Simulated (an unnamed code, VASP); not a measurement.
**BN: VASP beside the unnamed code**

Aim: how closely do two programs agree when they are given the same cell, functional and k mesh?

Method: plane waves, with VASP 6.6.1 beside it; single point at LDA and band structure at LDA, in the unnamed code.

## Step 1: Set-up

The structure is hexagonal, space group P6_3/mmc (No. 194). The conventional cell has a = 2.504 Å, b = 2.504 Å, c = 6.661 Å, α = 90.00°, β = 90.00°, γ = 120.00°. Nearest to B lie 3 N at 1.45 Å. Nearest to N lie 3 B at 1.45 Å. Farther neighbours and most contacts between anions are not listed.

Structure file:

```cif
data_structure
_symmetry_space_group_name_H-M 'P 1'
_symmetry_Int_Tables_number 1
_cell_length_a 2.5040
_cell_length_b 2.5040
_cell_length_c 6.6612
_cell_angle_alpha 90.000
_cell_angle_beta 90.000
_cell_angle_gamma 120.000
_cell_volume 36.17
loop_
_atom_site_label
_atom_site_type_symbol
_atom_site_fract_x
_atom_site_fract_y
_atom_site_fract_z
_atom_site_occupancy
B1 B 0.33333 0.66667 0.25000 1
B2 B 0.66667 0.33333 0.75000 1
N3 N 0.33333 0.66667 0.75000 1
N4 N 0.66667 0.33333 0.25000 1
```

## Step 2: unnamed code: single point, LDA

The unnamed code runs on its default PAW (the set named soft_2) files.

With cell and atoms fixed, the geometry can't cause a difference; cores, projectors, grids and the points listed under the comparison can.

Contents of input.yaml:

```yaml
crystal:
  lattice:
    - [2.50399, 0.0, 0.0]
    - [-1.251995, 2.1685189508, 0.0]
    - [0.0, 0.0, 6.6612]
  atoms:
    - { symbol: B, position: [0.3333333333, 0.6666666667, 0.25] }
    - { symbol: B, position: [0.6666666667, 0.3333333333, 0.75] }
    - { symbol: "N", position: [0.3333333333, 0.6666666667, 0.75] }
    - { symbol: "N", position: [0.6666666667, 0.3333333333, 0.25] }
hamiltonian:
  xc: lda
  pseudopotentials: { kind: paw }
kpoints:
  mp_grid: { grid: [10, 10, 4] }
scf:
  occupations: { method: fermi_dirac, width: 0.05 }
  n_extra_bands: 5
output:
  forces: true
  stress: true
  eigenvalues: true
```

Command:

```
$ dft run input.yaml --threads 2 --pin off --max-ram 4608MiB --backend cpu --events-out ev --progress --plain --runs-dir out
```

Numbers of over 12 decimals in the logs are rounded to 6 here.

The log of the run:

```text
scf.n_extra_bands = 5 over 8 filled bands (N_el = 16.0): the run solves 13 bands
Engine: dft, aarch64-unknown-linux-gnu
Pseudopotentials: kind: paw
Pseudopotential: B, paw, valence charge 3, recommended cutoff 420 eV (normal), B.paw
Pseudopotential: N, paw, valence charge 5, recommended cutoff 420 eV (normal), N.paw
Functional definition: SPW92
  exchange = slater_x
  correlation = pw_c
Crystal: 4 atoms, lattice volume = 36.170 Å³
Basis set: ecut = 420 eV, 713 PW (Γ)
Bands: 13, of which v1, the nominal top of the filled ones, is band 8 counted from 1 (7 counted from 0)
Symmetry: 24 space group operations
Space group: P63/mmc (ITA 194), of the structure as read, at distance tolerance 3.3e-5 Å
k-points: 42 of 400
Non-local potential: B, projectors of the file, l = 0: 2, l = 1: 2, l = 2: 1
Non-local potential: N, projectors of the file, l = 0: 2, l = 1: 2, l = 2: 1
PAW form: soft (Blöchl's): semilocal exchange-correlation on the pseudo side does not see the compensation charge
PAW frozen core: B, regenerated for the run's functional, and the local potential with it (the file was generated under x = pbe(κ = 0.804, μ = 0.219515), c = pbe(β = 0.066725))
PAW frozen core: N, regenerated for the run's functional, and the local potential with it (the file was generated under x = pbe(κ = 0.804, μ = 0.219515), c = pbe(β = 0.066725))
PAW one-centre angular grid: B, 110 points (default); XC on 64 Gauss nodes
PAW one-centre angular grid: N, 110 points (default); XC on 64 Gauss nodes
Initial density: superposition of atomic densities (neutral atoms: chi_scale 0, normalization atom), corrected by the library's trained network
Initial wavefunctions: pseudopotential atomic-orbital guess
Functional: x = slater, c = lda
SCF iter   1: F=—  HF=-1052.689488 eV  |F-HF|=—  |Δ(HF+E_count)|=         —  Δρ=8.71e-3  dr2=2.47e-2  ethr=1.77e-3  ⟨swp⟩=6.5  Hψ=3146  notcnv=0
preconditioner: auto → none  [insulator: Δε(μ)=3.936 eV  Ē_g=16.292 eV  σ=0.050 eV  W_gap=1.00  n_scr=4 (ndim 8)  ℏωp=24.7 eV  f_vac=0.023  D(μ)=0.00/eV (n_scr^D=0)  ε∞_Penn≈3.3]
SCF iter   2: F=—  HF=-1052.683442 eV  |F-HF|=—  |Δ(HF+E_count)|=   6.05e-3  Δρ=4.16e-3  dr2=2.86e-3  ethr=1.54e-4  ⟨swp⟩=2.9  Hψ=1336  notcnv=0  defer=42
SCF iter   3: F=—  HF=-1052.682589 eV  |F-HF|=—  |Δ(HF+E_count)|=   8.53e-4  Δρ=1.57e-3  dr2=3.73e-4  ethr=1.79e-5  ⟨swp⟩=2.3  Hψ=826  notcnv=0  defer=42
SCF iter   4: F=—  HF=-1052.682497 eV  |F-HF|=—  |Δ(HF+E_count)|=   9.17e-5  Δρ=2.40e-4  dr2=9.62e-6  ethr=2.33e-6  ⟨swp⟩=1.0  Hψ=504  notcnv=0  defer=42
SCF iter   5: F=—  HF=-1052.682496 eV  |F-HF|=—  |Δ(HF+E_count)|=   1.88e-6  Δρ=1.96e-5  dr2=4.49e-8  ethr=6.02e-8  ⟨swp⟩=2.4  Hψ=849  notcnv=0  defer=42
SCF iter   6: F=-1052.682496 eV  HF=-1052.682496 eV  |F-HF|=1.29e-9  |Δ(HF+E_count)|=   2.09e-8  Δρ=4.28e-6  dr2=2.46e-9  ethr=2.81e-10  ⟨swp⟩=6.1  Hψ=2428  notcnv=0
SCF 1 converged in 6 iterations: F = -1052.682496 eV  dr2 = 2.46e-9
  greatest PAW one-centre occupation: 0.791 electrons in one spin orbital (limit 2), on the N atom at site 3 (counted from 0), in its partial waves of l = 0
SCF converged after 6 iterations
Free energy (F): -1052.682496 eV
Harris-Foulkes:  -1052.682496 eV  (|F-HF|=1.29e-9)
Internal energy: -1052.682496 eV  (E = F + TS)
E sigma→0 (E₀):  -1052.682496 eV
Fermi energy:    6.520584 eV
--- Per-component energies (eV) ---
  E_band       = -42.170064
  E_kinetic    = 365.612120
  E_local      = -697.956166  (includes V_loc(G=0)·N_el)
  E_nonlocal   = 119.669200
  E_hartree    = 223.089496
  E_xc         = -182.007765
  E_vxc        = -226.958563  (∫ρ·V_xc dr)
  E_paw        = -383.466107  (= ΣΔE_a)
  E_vpaw       = -48.715955  (= ΣTr[D̂ρ^β])
  E_aug_tail   = 0.000193  (compensation charges beyond the density's cutoff)
  E_ewald      = -497.875223
  E_core_change = 0.251757  (= ΣΔE_core)
  E_smearing   = -0.000000  (= −TS)
  E_closure    = -0.000000  (closes the sum)
  Σ components = -1052.682496   (vs F -1052.682496, Δ=0.00e0)
--- Forces (eV/Å), atoms counted from 1 ---
  atom   1  B     -0.00000000    -0.00000000    -0.00000000
  atom   2  B     -0.00000000     0.00000000     0.00000000
  atom   3  N      0.00000000    -0.00000000     0.00000000
  atom   4  N      0.00000000     0.00000000    -0.00000000
  max |Σ_I F_I| component: 1.48e-16 eV/Å
--- Stress (GPa, compression-positive) ---
       -6.565998       0.000000       0.000000
       -0.000000      -6.565998       0.000000
        0.000000       0.000000      -0.634625
  P = ⅓ Tr σ = -4.5889 GPa (-45.889 kbar)
--- Band table (eV; the first three rows and the last of 42) ---
  k-point 0: bands = [... 4 lower, 3.0900, 3.0900, 3.1251, 3.1251, 9.3513, 14.4144, 15.8849, 15.8849, ... 1 higher]
  k-point 1: bands = [... 4 lower, 3.0955, 3.0955, 3.1208, 3.1208, 10.0620, 13.5458, 15.9029, 15.9029, ... 1 higher]
  k-point 2: bands = [... 4 lower, 3.1079, 3.1079, 3.1079, 3.1079, 11.7450, 11.7450, 15.9459, 15.9459, ... 1 higher]
  k-point 41: bands = [... 4 lower, -2.3277, -2.3277, 4.2298, 4.2298, 9.0856, 9.0856, 16.1757, 16.1757, ... 1 higher]
```

Run time: 1.2 s. Hardware: 2 threads of Arm Neoverse N1, shared host; peak memory 0.26 GiB.

The run ends at a pressure of -4.59 GPa.

## Step 3: VASP: single point, LDA

The same cell, functional (in two slightly different forms), mesh and smearing now go to VASP, with its own data sets and cutoff.

Lines of VASP's logs that name or quote its potential files are left out.

Contents of INCAR:

```
SYSTEM = BN
PREC = Accurate
ENCUT = 520
EDIFF = 1E-06
NELM = 100
ISMEAR = -1
SIGMA = 0.05
LREAL = .FALSE.
ALGO = Normal
GGA = CA
NBANDS = 14
LORBIT = 11
LWAVE = .FALSE.
LCHARG = .FALSE.
KPAR = 4
ISIF = 2
```

Contents of POSCAR:

```
BN
1.0
    2.5039900000      0.0000000000      0.0000000000
   -1.2519950000      2.1685189508      0.0000000000
    0.0000000000      0.0000000000      6.6612000000
B N
2 2
Direct
    0.3333333333      0.6666666667      0.2500000000
    0.6666666667      0.3333333333      0.7500000000
    0.3333333333      0.6666666667      0.7500000000
    0.6666666667      0.3333333333      0.2500000000
```

Contents of KPOINTS:

```
Automatic mesh
0
Gamma
10 10 4
0 0 0
```

Potentials, in the order of the species: B and N (LDA family, release 64).

Command:

```
$ mpirun -np 4 vasp_std
```

The log of the run:

```text
[banner, memory and clock lines left out]
running    4 mpi-ranks, on    1 nodes
 distrk:  each k-point on    1 cores,    4 groups
 distr:  one band on    1 cores,    1 groups

 POSCAR found type information on POSCAR B N
 POSCAR found :  2 types and       4 ions
 LDA part: xc-table for (Slater(with rela. corr.)+CA(PZ))
 , standard interpolation
 POSCAR, INCAR and KPOINTS ok, starting setup
 FFT: planning ... GRIDC
 FFT: planning ... GRID_SOFT
 FFT: planning ... GRID
 WAVECAR not read
 entering main loop
       N       E                     dE             d eps       ncg     rms          rms(c)
DAV:   1     0.532901747823E+02    0.53290E+02   -0.82362E+03  1176   0.106E+03
DAV:   2    -0.388251384667E+02   -0.92115E+02   -0.83468E+02  1680   0.229E+02
DAV:   3    -0.425069994470E+02   -0.36819E+01   -0.36574E+01  1494   0.468E+01
DAV:   4    -0.425347003667E+02   -0.27701E-01   -0.27675E-01  1416   0.449E+00
DAV:   5    -0.425350267800E+02   -0.32641E-03   -0.32640E-03  1506   0.469E-01    0.110E+01
DAV:   6    -0.390473616822E+02    0.34877E+01   -0.71116E+00  1344   0.206E+01    0.481E+00
DAV:   7    -0.386939823180E+02    0.35338E+00   -0.43687E-01  1488   0.506E+00    0.295E+00
DAV:   8    -0.385767399623E+02    0.11724E+00   -0.31673E-01  1356   0.392E+00    0.437E-01
DAV:   9    -0.385720747520E+02    0.46652E-02   -0.15434E-02  1362   0.984E-01    0.179E-01
DAV:  10    -0.385720578975E+02    0.16854E-04   -0.68105E-04  1428   0.213E-01    0.259E-02
DAV:  11    -0.385720742693E+02   -0.16372E-04   -0.26157E-05  1410   0.453E-02    0.177E-02
DAV:  12    -0.385720737070E+02    0.56226E-06   -0.69142E-06  1344   0.200E-02
   1 F= -.38572074E+02 E0= -.38572074E+02  d E =-.316171E-10
```

From OUTCAR (step 3):

```text
ion  position               nearest neighbor table
   1  0.333  0.667  0.250-   4 1.45   4 1.45   4 1.45
   2  0.667  0.333  0.750-   3 1.45   3 1.45   3 1.45
   3  0.333  0.667  0.750-   2 1.45   2 1.45   2 1.45
   4  0.667  0.333  0.250-   1 1.45   1 1.45   1 1.45

  LATTYP: Found a hexagonal cell.
 ALAT       =     2.5039900000
 C/A-ratio  =     2.6602342661

 Subroutine GETGRP returns: Found 24 space group operations
 (whereof 12 operations were pure point group operations)

The static configuration has the point symmetry D_3d.
 The point group associated with its full space group is D_6h.

 Found     42 irreducible k-points:

   k-points           NKPTS =     42   k-points in BZ     NKDIM =     42   number of bands    NBANDS=     14

   dimension x,y,z NGX =    20 NGY =   20 NGZ =   50
   dimension x,y,z NGXF=    40 NGYF=   40 NGZF=  100

   ENCUT  =  520.0 eV  38.22 Ry    6.18 a.u.   4.66  4.66 12.39*2*pi/ulx,y,z

   NELECT =      16.0000    total number of electrons

 k-points in reciprocal lattice and weights: Automatic mesh
   0.00000000  0.00000000  0.00000000       0.003
   0.10000000 -0.00000000  0.00000000       0.015
   0.20000000 -0.00000000  0.00000000       0.015
   0.30000000  0.00000000  0.00000000       0.015
   0.40000000 -0.00000000  0.00000000       0.015
   0.50000000 -0.00000000  0.00000000       0.007
   0.10000000  0.10000000  0.00000000       0.015
   0.20000000  0.10000000  0.00000000       0.030
   0.30000000  0.10000000  0.00000000       0.030
[...]
0.40000000  0.20000000  0.50000000       0.015
   0.30000000  0.30000000  0.50000000       0.015

 average (electrostatic) potential at core
       1 -34.2294       2 -34.2294       3 -64.7834       4 -64.7834

 E-fermi :   3.2353

 k-point     1 :       0.0000    0.0000    0.0000
  band No.  band energies     occupation
    ...
      4      -2.0125      2.00000
      5       0.7785      2.00000
      6       0.7785      2.00000
      7       0.8151      2.00000
      8       0.8151      2.00000
      9       7.0357      0.00000
     10      12.1135      0.00000
     11      13.5504      0.00000
     12      13.5504      0.00000
     13      13.6746      0.00000
    ...

 k-point     2 :       0.1000   -0.0000    0.0000
  band No.  band energies     occupation
    ...
      4      -1.7705      2.00000
      5       0.0052      2.00000
      6       0.0368      2.00000
      7       0.4108      2.00000
      8       0.4532      2.00000
      9       7.3804      0.00000
     10      11.9976      0.00000
     11      13.3387      0.00000
     12      13.5788      0.00000
     13      14.2636      0.00000
    ...

 k-point     3 :       0.2000   -0.0000    0.0000
  band No.  band energies     occupation
    ...
      4      -1.8543      2.00000
      5      -1.8074      2.00000
      6      -1.0662      2.00000
      7      -0.4143      2.00000
      8      -0.3622      2.00000
      9       8.2698      0.00000
     10      11.4026      0.00000
     11      12.4101      0.00000
     12      12.8688      0.00000
     13      13.4768      0.00000
    ...

  Total       -1.3163671     -1.3163671     -0.1826543      0.0000000     -0.0000000     -0.0000000
  in kB      -58.3094983    -58.3094983     -8.0908146      0.0000000     -0.0000000     -0.0000000
  external PRESSURE =     -41.5699371 kB  Pullay stress =       0.0000000 kB

  energy-cutoff  :      520.00
  volume of cell :       36.17
      direct lattice vectors                 reciprocal lattice vectors
     2.503990000  0.000000000  0.000000000     0.399362617  0.230572115  0.000000000
    -1.251995000  2.168518951  0.000000000     0.000000000  0.461144229  0.000000000
     0.000000000  0.000000000  6.661200000     0.000000000  0.000000000  0.150123101

 POSITION                                       TOTAL-FORCE (eV/Angst)
 -----------------------------------------------------------------------------------
     -0.00000      1.44568      1.66530         0.000000      0.000000      0.000000
      1.25200      0.72284      4.99590        -0.000000     -0.000000     -0.000000
     -0.00000      1.44568      4.99590         0.000000      0.000000      0.000000
      1.25200      0.72284      1.66530        -0.000000      0.000000      0.000000
 -----------------------------------------------------------------------------------
    total drift:                               -0.000000      0.000000      0.000000

  FREE ENERGIE OF THE ION-ELECTRON SYSTEM (eV)
  ---------------------------------------------------
  free  energy   TOTEN  =       -38.5720737070 eV

  energy  without entropy=      -38.5720737070  energy(sigma->0) =      -38.57207371

 total charge
# of ion       s       p       d       tot
------------------------------------------
    1        0.740   1.437   0.000   2.176
    2        0.740   1.437   0.000   2.176
    3        1.214   2.766   0.000   3.980
    4        1.214   2.766   0.000   3.980
--------------------------------------------------
tot          3.907   8.406   0.000  12.313

[... 3 further parts left out ...]
```

At this level the cell is under a tension of 4.2 GPa, so at these settings it is away from equilibrium.

## Step 4: Comparison

Known differences besides the potentials themselves: the two LDA forms differ slightly; the cutoff is 420 eV in the unnamed code and 520 eV in VASP; VASP's log shows a relativistic correction to its local exchange, the unnamed code's none. Total energies have different zeros and are not compared.

Compared:

```tsv
quantity	unnamed code	VASP	difference
pressure (GPa)	-4.59	-4.16	-0.43
pressure without the unnamed code's Pulay correction (GPa)	-5.35	-4.16	-1.19
gap on the k mesh (eV)	4.051	4.036	+0.016
```

A gap on the mesh is an upper bound, since the band edges may lie between its points. The unnamed code's pressure holds a Pulay correction of 0.76 GPa; VASP's holds none.

## Step 5: unnamed code: band structure, LDA

Levels along a path test the potential and the projectors away from the mesh points.

The cell is taken from a series of VASP runs on this material, whose earlier steps may have relaxed, scaled or displaced it; both programs get it as it stands.

Contents of input.yaml:

```yaml
crystal:
  lattice:
    - [2.50399, 0.0, 0.0]
    - [-1.251995, 2.1685189508, 0.0]
    - [0.0, 0.0, 6.6612]
  atoms:
    - { symbol: B, position: [0.362738, 0.720107, 0.248663] }
    - { symbol: B, position: [0.650183, 0.331216, 0.755649] }
    - { symbol: "N", position: [0.329242, 0.613266, 0.74992] }
    - { symbol: "N", position: [0.67119, 0.338645, 0.2434] }
hamiltonian:
  xc: lda
  pseudopotentials: { kind: paw }
kpoints:
  mp_grid: { grid: [11, 11, 4] }
  band_path:
    path:
      - [0.0, 0.0, 0.0]
      - [0.13333, 0.0, 0.0]
      - [0.3, 0.0, 0.0]
      - [0.46667, 0.0, 0.0]
      - [0.5, 0.0, 0.0]
      - [0.46667, 0.06667, 0.0]
      - [0.41111, 0.17778, 0.0]
      - [0.35556, 0.28889, 0.0]
      - [0.28889, 0.28889, 0.0]
      - [0.17778, 0.17778, 0.0]
      - [0.06667, 0.06667, 0.0]
      - [0.0, 0.0, 0.03333]
      - [0.0, 0.0, 0.2]
      - [0.0, 0.0, 0.36667]
      - [0.0, 0.0, 0.5]
      - [0.16667, 0.0, 0.5]
      - [0.3, 0.0, 0.5]
      - [0.46667, 0.0, 0.5]
      - [0.46667, 0.06667, 0.5]
      - [0.41111, 0.17778, 0.5]
      - [0.35556, 0.28889, 0.5]
      - [0.28889, 0.28889, 0.5]
      - [0.17778, 0.17778, 0.5]
      - [0.06667, 0.06667, 0.5]
      - [0.5, 0.0, 0.46667]
      - [0.5, 0.0, 0.3]
      - [0.5, 0.0, 0.13333]
      - [0.33333, 0.33333, 0.0]
      - [0.33333, 0.33333, 0.16667]
      - [0.33333, 0.33333, 0.33333]
      - [0.33333, 0.33333, 0.5]
    npoints: 1
scf:
  occupations: { method: fermi_dirac, width: 0.05 }
  n_extra_bands: 8
output:
  forces: true
  stress: true
  eigenvalues: true
```

Command:

```
$ dft run input.yaml --threads 2 --pin off --max-ram 4608MiB --backend cpu --events-out ev --progress --plain --runs-dir out
```

The log of the run:

```text
[...]
Crystal: 4 atoms, lattice volume = 36.170 Å³
Basis set: ecut = 420 eV, 713 PW (Γ)
Bands: 16, of which v1, the nominal top of the filled ones, is band 8 counted from 1 (7 counted from 0)
Symmetry: 1 space group operations
[...]
k-points: 243 of 484 (time reversal used)
[...]
k-point 0: bands = [... 4 lower, 1.5108, 1.9244, 4.2558, 4.7460, 9.3137, 13.8556, 14.3772, 14.3846, ... 4 higher]
  k-point 1: bands = [... 4 lower, 1.5133, 1.9261, 4.2566, 4.7471, 10.0128, 13.4437, 13.9037, 14.3803, ... 4 higher]
  k-point 2: bands = [... 4 lower, 1.5145, 1.9268, 4.2563, 4.7472, 11.5912, 11.7553, 13.8860, 14.3803, ... 4 higher]
  k-point 242: bands = [... 4 lower, -0.1817, 0.2315, 2.2986, 3.2916, 9.7420, 10.6683, 13.7870, 14.4463, ... 4 higher]
[key lines of the parts left out:]
SCF converged after 6 iterations
Free energy (F): -1051.938343 eV
Fermi energy:    6.469427 eV
P = ⅓ Tr σ = 2.1154 GPa (21.154 kbar)
```

Run time: 13 s. Hardware: 2 threads; peak memory 0.4 GiB; 25 s of CPU time.

(Continued in part 2 of 2.)

[Lines on the potential files, build, host, timing and source positions are cut from VASP's logs without a mark.]

[Logs are printed without paths, hosts, clocks, repeated set-up lines and the standing remarks that a program may print on its own settings, such as how far it seeks lower states.]

[Hosts, paths, dates, database ids (printed as entryN), source tags and the programs' standing remarks are cut or masked in the printed files.]
